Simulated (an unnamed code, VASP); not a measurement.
**H15C19 (amorphous poly(p-phenylene) at 300 K) in two plane-wave programs**

Aim: how closely do two programs agree when they are given the same cell, functional and k mesh? Of the first pair: The structure shown is the start of the unnamed-code relaxation below; VASP solves that cell, so the two are compared at the walk's first step.

Main program and level: unnamed code; plane waves, with VASP 6.6.1 beside it; PBE with D3(BJ).

### 1. Set-up

The cell holds 136 atoms: 76 C and 60 H. Its edges and angles: a = 11.044 Å, b = 11.044 Å, c = 11.044 Å, α = 90.0°, β = 90.0°, γ = 90.0°. As first built, before any earlier steps moved the atoms or strained the cell (in the runner's words): 2 poly(p-phenylene) chains of 6 units placed at random, at 1.2 g/cm^3; overlaps pushed apart, then 20 ps at 800 K with MMFF94 bonds, angles, torsions, charges and radii (Halgren, J. Comput. Chem. 17, 490 (1996)) in harmonic and 12-6 forms; charges of ions scaled by 0.8. Snapshot after 30 ps at 300 K and fixed volume.

### 2. The unnamed code: relaxation, PBE with D3(BJ)

The unnamed code runs on its default PAW (the set named soft_2) files.

The two programs are compared at the cell with which this relaxation starts, whose forces are those of its first step.

File input.yaml:

```yaml
crystal:
  lattice:
    - [11.04351, 0.0, 0.0]
    - [0.0, 11.04351, 0.0]
    - [0.0, 0.0, 11.04351]
  atoms:
    - { symbol: C, position: [0.42522, 0.76965, 0.8316] }
    - { symbol: C, position: [0.35012, 0.88008, 0.85577] }
    - { symbol: C, position: [0.28931, 0.89309, 0.96124] }
    - { symbol: C, position: [0.22061, 0.98931, 0.98457] }
    - { symbol: C, position: [0.20899, 0.08174, 0.89627] }
    - { symbol: C, position: [0.26926, 0.06934, 0.7852] }
    - { symbol: C, position: [0.33595, 0.96573, 0.76065] }
    - { symbol: C, position: [0.12808, 0.18153, 0.91018] }
    - { symbol: C, position: [0.10836, 0.22765, 0.02618] }
    - { symbol: C, position: [0.01328, 0.3063, 0.04674] }
    - { symbol: C, position: [0.93241, 0.33808, 0.95563] }
    - { symbol: C, position: [0.95861, 0.29953, 0.83829] }
    - { symbol: C, position: [0.05724, 0.22624, 0.81692] }
    - { symbol: C, position: [0.82246, 0.40061, 0.98882] }
    - { symbol: C, position: [0.75196, 0.46874, 0.90323] }
    - { symbol: C, position: [0.63886, 0.51158, 0.93708] }
    - { symbol: C, position: [0.58659, 0.47733, 0.04619] }
    - { symbol: C, position: [0.65268, 0.41094, 0.12941] }
    - { symbol: C, position: [0.76476, 0.36577, 0.09467] }
    - { symbol: C, position: [0.46293, 0.51292, 0.08053] }
    - { symbol: C, position: [0.43981, 0.59942, 0.17466] }
    - { symbol: C, position: [0.32172, 0.63646, 0.1893] }
    - { symbol: C, position: [0.2271, 0.58767, 0.12222] }
    - { symbol: C, position: [0.25424, 0.51997, 0.01809] }
    - { symbol: C, position: [0.37283, 0.47592, 0.00332] }
    - { symbol: C, position: [0.10008, 0.63478, 0.13826] }
    - { symbol: C, position: [0.00764, 0.62449, 0.05445] }
    - { symbol: C, position: [0.90229, 0.68812, 0.0641] }
    - { symbol: C, position: [0.8855, 0.76676, 0.16239] }
    - { symbol: C, position: [0.96439, 0.76732, 0.25373] }
[... 100 atom lines left out ...]
    - { symbol: H, position: [0.90385, 0.32378, 0.32332] }
    - { symbol: H, position: [0.71798, 0.2469, 0.63365] }
    - { symbol: H, position: [0.59401, 0.4083, 0.62172] }
    - { symbol: H, position: [0.84126, 0.08479, 0.47266] }
    - { symbol: H, position: [0.92398, 0.15555, 0.59572] }
    - { symbol: H, position: [0.98422, 0.15938, 0.45147] }
kpoints:
  mp_grid: { grid: [1, 1, 1] }
hamiltonian:
  xc: pbe
  dispersion: d3bj
scf:
  occupations: { method: fixed }
output:
  forces: true
relax:
  f_tol: 0.05
  max_steps: 150
  cell: {}
```

On the command line:

```bash
> dft run input.yaml --threads 4 --pin off --max-ram 8192MiB --backend cpu --events-out ev --progress --plain --runs-dir out
```

Numbers of over 12 decimals in the logs are rounded to 6 here.

The log of the run:

```text
Engine: dft, x86_64-unknown-linux-gnu
Pseudopotentials: kind: paw
Pseudopotential: C, paw, valence charge 4, recommended cutoff 420 eV (normal), C.paw
Pseudopotential: H, paw, valence charge 1, recommended cutoff 420 eV (normal), H.paw
Functional definition: PBE
  parameter kappa = 0.804
  parameter beta = 0.066725
  exchange = pbe_x(kappa = kappa, mu = beta*pi^2/3)
  correlation = pbe_c(beta = beta)
Crystal: 136 atoms, lattice volume = 1346.857 Å³
Basis set: ecut = 420 eV, 26193 PW (Γ), exchange–correlation on 150×150×150 points (8 copies of the dense FFT grid, shifted against one another)
Bands: 318, of which v1, the nominal top of the filled ones, is band 182 counted from 1 (181 counted from 0)
Symmetry: 1 space group operations
Space group: P1 (ITA 1), of the structure as read, at distance tolerance 1.1e-4 Å
k-points: 1
Non-local potential: C, projectors of the file, l = 0: 2, l = 1: 2, l = 2: 1
Non-local potential: H, projectors of the file, l = 0: 2, l = 1: 1
PAW form: soft (Blöchl's): semilocal exchange-correlation on the pseudo side does not see the compensation charge
PAW one-centre angular grid: C, 110 points (default); XC on 64 Gauss nodes
PAW one-centre angular grid: H, 110 points (default); XC on 64 Gauss nodes
Initial density: superposition of atomic densities (neutral atoms: chi_scale 0, normalization atom), corrected by the library's trained network
Initial wavefunctions: pseudopotential atomic-orbital guess
Functional: x = pbe(κ = 0.804, μ = 0.219515), c = pbe(β = 0.066725)
SCF iter   1: F=—  HF=-20030.580885 eV  |F-HF|=—  |Δ(HF+E_count)|=         —  Δρ=3.76e-3  dr2=2.66e-1  ethr=1.77e-3  ⟨swp⟩=5.0  Hψ=1007  notcnv=0  defer=134
preconditioner: auto → Resta (q_TF=auto, 2.194 Å⁻¹)  ε∞=2.6  [insulator: Δε(μ)=2.778 eV  Ē_g=15.460 eV  n_scr=250 (ndim 8)  ℏωp=19.3 eV  f_vac=0.170  ε∞_Penn≈2.6]
SCF iter   2: F=—  HF=-20030.548690 eV  |F-HF|=—  |Δ(HF+E_count)|=   3.22e-2  Δρ=1.85e-3  dr2=4.74e-2  ethr=7.30e-5  ⟨swp⟩=3.0  Hψ=495  notcnv=0  defer=134
SCF iter   3: F=—  HF=-20030.557763 eV  |F-HF|=—  |Δ(HF+E_count)|=   9.07e-3  Δρ=6.87e-4  dr2=7.56e-3  ethr=1.30e-5  ⟨swp⟩=3.0  Hψ=309  notcnv=0  defer=51
automatic band count: iteration 3 solves 235 bands in place of 318: the levels show a gap, and the empty bands left out lie too high to hold charge; the band table lists the bands solved (type scf.n_extra_bands for more)
SCF iter   4: F=—  HF=-20030.559636 eV  |F-HF|=—  |Δ(HF+E_count)|=   1.87e-3  Δρ=2.08e-4  dr2=9.80e-4  ethr=2.08e-6  ⟨swp⟩=2.0  Hψ=334  notcnv=0  defer=51
SCF iter   5: F=—  HF=-20030.559913 eV  |F-HF|=—  |Δ(HF+E_count)|=   2.77e-4  Δρ=8.52e-5  dr2=1.73e-4  ethr=2.69e-7  ⟨swp⟩=2.0  Hψ=352  notcnv=0  defer=51
SCF iter   6: F=—  HF=-20030.559943 eV  |F-HF|=—  |Δ(HF+E_count)|=   3.01e-5  Δρ=3.29e-5  dr2=2.01e-5  ethr=4.75e-8  ⟨swp⟩=2.0  Hψ=305  notcnv=0  defer=51
SCF iter   7: F=—  HF=-20030.558442 eV  |F-HF|=—  |Δ(HF+E_count)|=   1.50e-3  Δρ=1.20e-5  dr2=2.61e-6  ethr=5.51e-9  ⟨swp⟩=2.0  Hψ=387  notcnv=0  defer=50
SCF iter   8: F=—  HF=-20030.558442 eV  |F-HF|=—  |Δ(HF+E_count)|=   4.76e-7  Δρ=3.83e-6  dr2=2.50e-7  ethr=7.17e-10  ⟨swp⟩=2.0  Hψ=345  notcnv=0  defer=50
SCF iter   9: F=-20030.558442 eV  HF=-20030.558442 eV  |F-HF|=9.94e-9  |Δ(HF+E_count)|=   1.44e-7  Δρ=1.31e-6  dr2=3.45e-8  ethr=2.75e-11  ⟨swp⟩=4.0  Hψ=749  notcnv=0
SCF 1 converged in 9 iterations: F = -20030.558442 eV  dr2 = 3.45e-8
  greatest PAW one-centre occupation: 0.697 electrons in one spin orbital (limit 2), on the C atom at site 2 (counted from 0), in its partial waves of l = 0
relax step   1: F+E_penalty+E_count = -20030.55844226 eV  Δ(F+E_penalty+E_count) = +0.000e0 eV  max|allowed force component| = 4.536e0 eV/Å  Δτ_max = 0.0000 Å  P = +3.768 GPa  Ω = 1346.857 Å³  (9 SCF iters, dr2 threshold 1.00e-7 eV, accepted)
Crystal: 136 atoms, lattice volume = 1383.336 Å³
Basis set: ecut = 420 eV, 27115 PW (Γ), exchange–correlation on 150×150×150 points (8 copies of the dense FFT grid, shifted against one another)
Initial density: handed on by an earlier stage of this run
Initial wavefunctions: those handed on with the density
iter 1 solved again at ethr=9.14e-4 eV; its pass at ethr=3.10e-3 eV (dr2=3.33e0 eV) is discarded
SCF iter   1: F=—  HF=-20035.589791 eV  |F-HF|=—  |Δ(HF+E_count)|=         —  Δρ=2.05e-2  dr2=3.36e0  ethr=9.14e-4  ⟨swp⟩=1.0  Hψ=895  notcnv=0  defer=49
automatic band count: iteration 1 solves 235 bands in place of 318: the levels show a gap, and the empty bands left out lie too high to hold charge; the band table lists the bands solved (type scf.n_extra_bands for more)
preconditioner: auto → Resta (q_TF=auto, 2.184 Å⁻¹)  ε∞=3.4  [insulator: Δε(μ)=2.759 eV  Ē_g=12.314 eV  n_scr=250 (ndim 8)  ℏωp=19.0 eV  f_vac=0.192  ε∞_Penn≈3.4]
[...]
- { symbol: C, position: [0.975747, 0.782405, 0.245655] }
    - { symbol: C, position: [0.078035, 0.716045, 0.233445] }
    - { symbol: C, position: [0.792493, 0.870735, 0.156654] }
    - { symbol: C, position: [0.687287, 0.827593, 0.103874] }
    - { symbol: C, position: [0.589071, 0.901754, 0.109253] }
    - { symbol: C, position: [0.591298, 0.022377, 0.166413] }
    - { symbol: C, position: [0.696330, 0.065618, 0.218571] }
    - { symbol: C, position: [0.795070, 0.991349, 0.214139] }
    - { symbol: C, position: [0.484201, 0.100913, 0.172232] }
    - { symbol: H, position: [0.436648, 0.772044, 0.726640] }
    - { symbol: H, position: [0.384397, 0.694365, 0.856776] }
    - { symbol: H, position: [0.506160, 0.799495, 0.866739] }
    - { symbol: H, position: [0.296902, 0.830630, 0.022807] }
    - { symbol: H, position: [0.166574, 1.007488, 0.063387] }
    - { symbol: H, position: [0.239029, 0.162794, 0.717378] }
    - { symbol: H, position: [0.366313, 0.983401, 0.676155] }
    - { symbol: H, position: [0.135279, 0.212457, 0.107463] }
    - { symbol: H, position: [0.970806, 0.350187, 0.144212] }
    - { symbol: H, position: [0.899011, 0.361863, 0.765439] }
    - { symbol: H, position: [0.064890, 0.228560, 0.728815] }
    - { symbol: H, position: [0.772301, 0.498182, 0.808792] }
    - { symbol: H, position: [0.572322, 0.559537, 0.847604] }
    - { symbol: H, position: [0.601857, 0.413009, 0.203933] }
    - { symbol: H, position: [0.796115, 0.338669, 0.160541] }
    - { symbol: H, position: [0.500869, 0.631844, 0.216180] }
    - { symbol: H, position: [0.306081, 0.703965, 0.256907] }
    - { symbol: H, position: [0.174790, 0.491438, 0.947562] }
    - { symbol: H, position: [0.371874, 0.423805, 0.904491] }
    - { symbol: H, position: [0.048658, 0.629725, 0.940080] }
    - { symbol: H, position: [0.865635, 0.737669, 0.964415] }
    - { symbol: H, position: [0.955454, 0.824879, 0.332322] }
    - { symbol: H, position: [0.134670, 0.706486, 0.311636] }
    - { symbol: H, position: [0.682327, 0.733660, 0.059822] }
[...]
- { symbol: C, position: [0.592736, 0.162478, 0.881635] }
    - { symbol: C, position: [0.678021, 0.065538, 0.840769] }
    - { symbol: C, position: [0.788840, 0.058271, 0.892155] }
    - { symbol: C, position: [0.868278, 0.970831, 0.849832] }
    - { symbol: C, position: [0.839261, 0.885620, 0.755046] }
    - { symbol: C, position: [0.727353, 0.892081, 0.704451] }
    - { symbol: C, position: [0.649134, -0.019631, 0.746286] }
    - { symbol: C, position: [0.921360, 0.791213, 0.709280] }
    - { symbol: C, position: [0.879934, 0.676064, 0.655467] }
    - { symbol: C, position: [0.954733, 0.585937, 0.610765] }
    - { symbol: C, position: [0.075108, 0.605794, 0.618645] }
    - { symbol: C, position: [0.117187, 0.720123, 0.673074] }
    - { symbol: C, position: [0.041924, 0.811207, 0.716948] }
    - { symbol: C, position: [0.150521, 0.503857, 0.574798] }
    - { symbol: C, position: [0.248712, 0.466836, 0.640107] }
[...]
- { symbol: C, position: [0.455368, 0.690108, 0.489223] }
    - { symbol: C, position: [0.699452, 0.454687, 0.474001] }
    - { symbol: C, position: [0.783337, 0.419591, 0.391304] }
    - { symbol: C, position: [0.847513, 0.309552, 0.406572] }
    - { symbol: C, position: [0.833173, 0.231341, 0.506229] }
    - { symbol: C, position: [0.751049, 0.267668, 0.590061] }
    - { symbol: C, position: [0.684997, 0.376346, 0.573948] }
    - { symbol: C, position: [0.902935, 0.113079, 0.522956] }
[...]
- { symbol: H, position: [0.366819, 0.690845, 0.520910] }
    - { symbol: H, position: [0.797611, 0.479392, 0.313766] }
    - { symbol: H, position: [0.911447, 0.283919, 0.340273] }
    - { symbol: H, position: [0.739566, 0.209839, 0.669454] }
    - { symbol: H, position: [0.623526, 0.403255, 0.642182] }
    - { symbol: H, position: [0.861165, 0.029601, 0.477236] }
    - { symbol: H, position: [0.911585, 0.088854, 0.617642] }
    - { symbol: H, position: [0.989696, 0.125386, 0.486097] }
```

The job ended after 2.4 min (4 threads of Intel Xeon Platinum 8559C (Emerald Rapids), shared host; peak memory 1.4 GiB).

### 3. VASP: single point, PBE with D3(BJ), start cell, pair 1

The same cell, functional and mesh now go to VASP, with its own data sets.

Lines of VASP's logs that name or quote its potential files are left out.

File INCAR:

```
SYSTEM = H15C19
PREC = Accurate
ENCUT = 520
EDIFF = 1E-06
NELM = 120
ISMEAR = 0
SIGMA = 0.01
LREAL = Auto
ALGO = Normal
GGA = PE
IVDW = 12
NBANDS = 277
LORBIT = 11
LWAVE = .FALSE.
LCHARG = .FALSE.
ISIF = 2
LASPH = .TRUE.
GGA_COMPAT = .FALSE.
EFERMI = MIDGAP
```

File POSCAR:

```
H15C19
1.0
   11.0435100000      0.0000000000      0.0000000000
    0.0000000000     11.0435100000      0.0000000000
    0.0000000000      0.0000000000     11.0435100000
C H
76 60
Direct
    0.4252180693      0.7696466069      0.8316015470
    0.3501241906      0.8800825100      0.8557695877
    0.2893101921      0.8930856222      0.9612433004
    0.2206092085      0.9893140858      0.9845692176
    0.2089915253      0.0817403163      0.8962730146
    0.2692622183      0.0693438952      0.7852032551
    0.3359529715      0.9657255709      0.7606458454
    0.1280842776      0.1815274310      0.9101816361
    0.1083622870      0.2276540701      0.0261782712
    0.0132838201      0.3062975449      0.0467423853
    0.9324118872      0.3380809181      0.9556291433
    0.9586082686      0.2995333911      0.8382932600
    0.0572372371      0.2262414758      0.8169232427
    0.8224559040      0.4006063290      0.9888160558
    0.7519620121      0.4687368418      0.9032273254
    0.6388639119      0.5115764825      0.9370843147
    0.5865888653      0.4773301242      0.0461900247
    0.6526819824      0.4109381890      0.1294063210
    0.7647568572      0.3657713897      0.0946709878
    0.4629325278      0.5129166361      0.0805269339
    0.4398058226      0.5994199308      0.1746636712
    0.3217183667      0.6364643125      0.1892967001
    0.2271017095      0.5876664213      0.1222165779
    0.2542398205      0.5199705528      0.0180920740
    0.3728343615      0.4759175298      0.0033232188
    0.1000768777      0.6347800654      0.1382622011
    0.0076424977      0.6244934808      0.0544482687
    0.9022855958      0.6881236129      0.0641009969
    0.8854974551      0.7667580325      0.1623940215
    0.9643944724      0.7673194483      0.2537327353
[... 100 atom lines left out ...]
    0.9038521267      0.3237829277      0.3233211180
    0.7179782515      0.2468961408      0.6336481789
    0.5940140408      0.4083031572      0.6217226226
    0.8412633302      0.0847918823      0.4726576967
    0.9239815964      0.1555483718      0.5957163981
    0.9842160690      0.1593786758      0.4514687812
```

File KPOINTS:

```
Automatic mesh
0
Gamma
1 1 1
0 0 0
```

PAW data sets: C and H (PBE family, release 64).

On the command line:

```bash
> export OMP_NUM_THREADS=3
> mpirun -np 1 vasp_gam
```

The log of the run:

```text
[banner, memory and clock lines left out]
running    1 mpi-ranks, on    1 nodes
[...]
Offloading initialized ...    1 GPUs detected
[...]
LDA part: xc-table for (Slater+PW92), standard interpolation
 POSCAR, INCAR and KPOINTS ok, starting setup
[...]
entering main loop
       N       E                     dE             d eps       ncg     rms          rms(c)
DAV:   1     0.248194628864E+04    0.24819E+04   -0.18978E+05   562   0.122E+03
DAV:   2    -0.686189322667E+03   -0.31681E+04   -0.29813E+04   703   0.287E+02
DAV:   3    -0.979361412994E+03   -0.29317E+03   -0.28972E+03   692   0.884E+01
DAV:   4    -0.987049520082E+03   -0.76881E+01   -0.76607E+01   700   0.162E+01
[...]
DAV:  15    -0.900375755727E+03    0.10531E-04   -0.44269E-05   636   0.183E-02    0.946E-03
DAV:  16    -0.900375751832E+03    0.38959E-05   -0.14004E-05   684   0.129E-02    0.518E-03
DAV:  17    -0.900375751591E+03    0.24029E-06   -0.70195E-06   716   0.928E-03
   1 F= -.91082793E+03 E0= -.91082793E+03  d E =0.000000E+00
```

(Continued in part 2 of 2.)

[Lines on the potential files, build, host, timing and source positions are cut from VASP's logs without a mark.]

[Logs are printed without paths, hosts, clocks, repeated set-up lines and the standing remarks that a program may print on its own settings, such as how far it seeks lower states.]

[Hosts, paths, dates, database ids (printed as entryN), source tags and the programs' standing remarks are cut or masked in the printed files.]

[VASP runs that did not converge can be left out without a line of their own.]

[The MMFF94 radii named for the starting cell were scaled by 0.96; in molecules described by MMFF94, hydrogen bound to N, O or S took a small fixed 12-6 site in their place.]
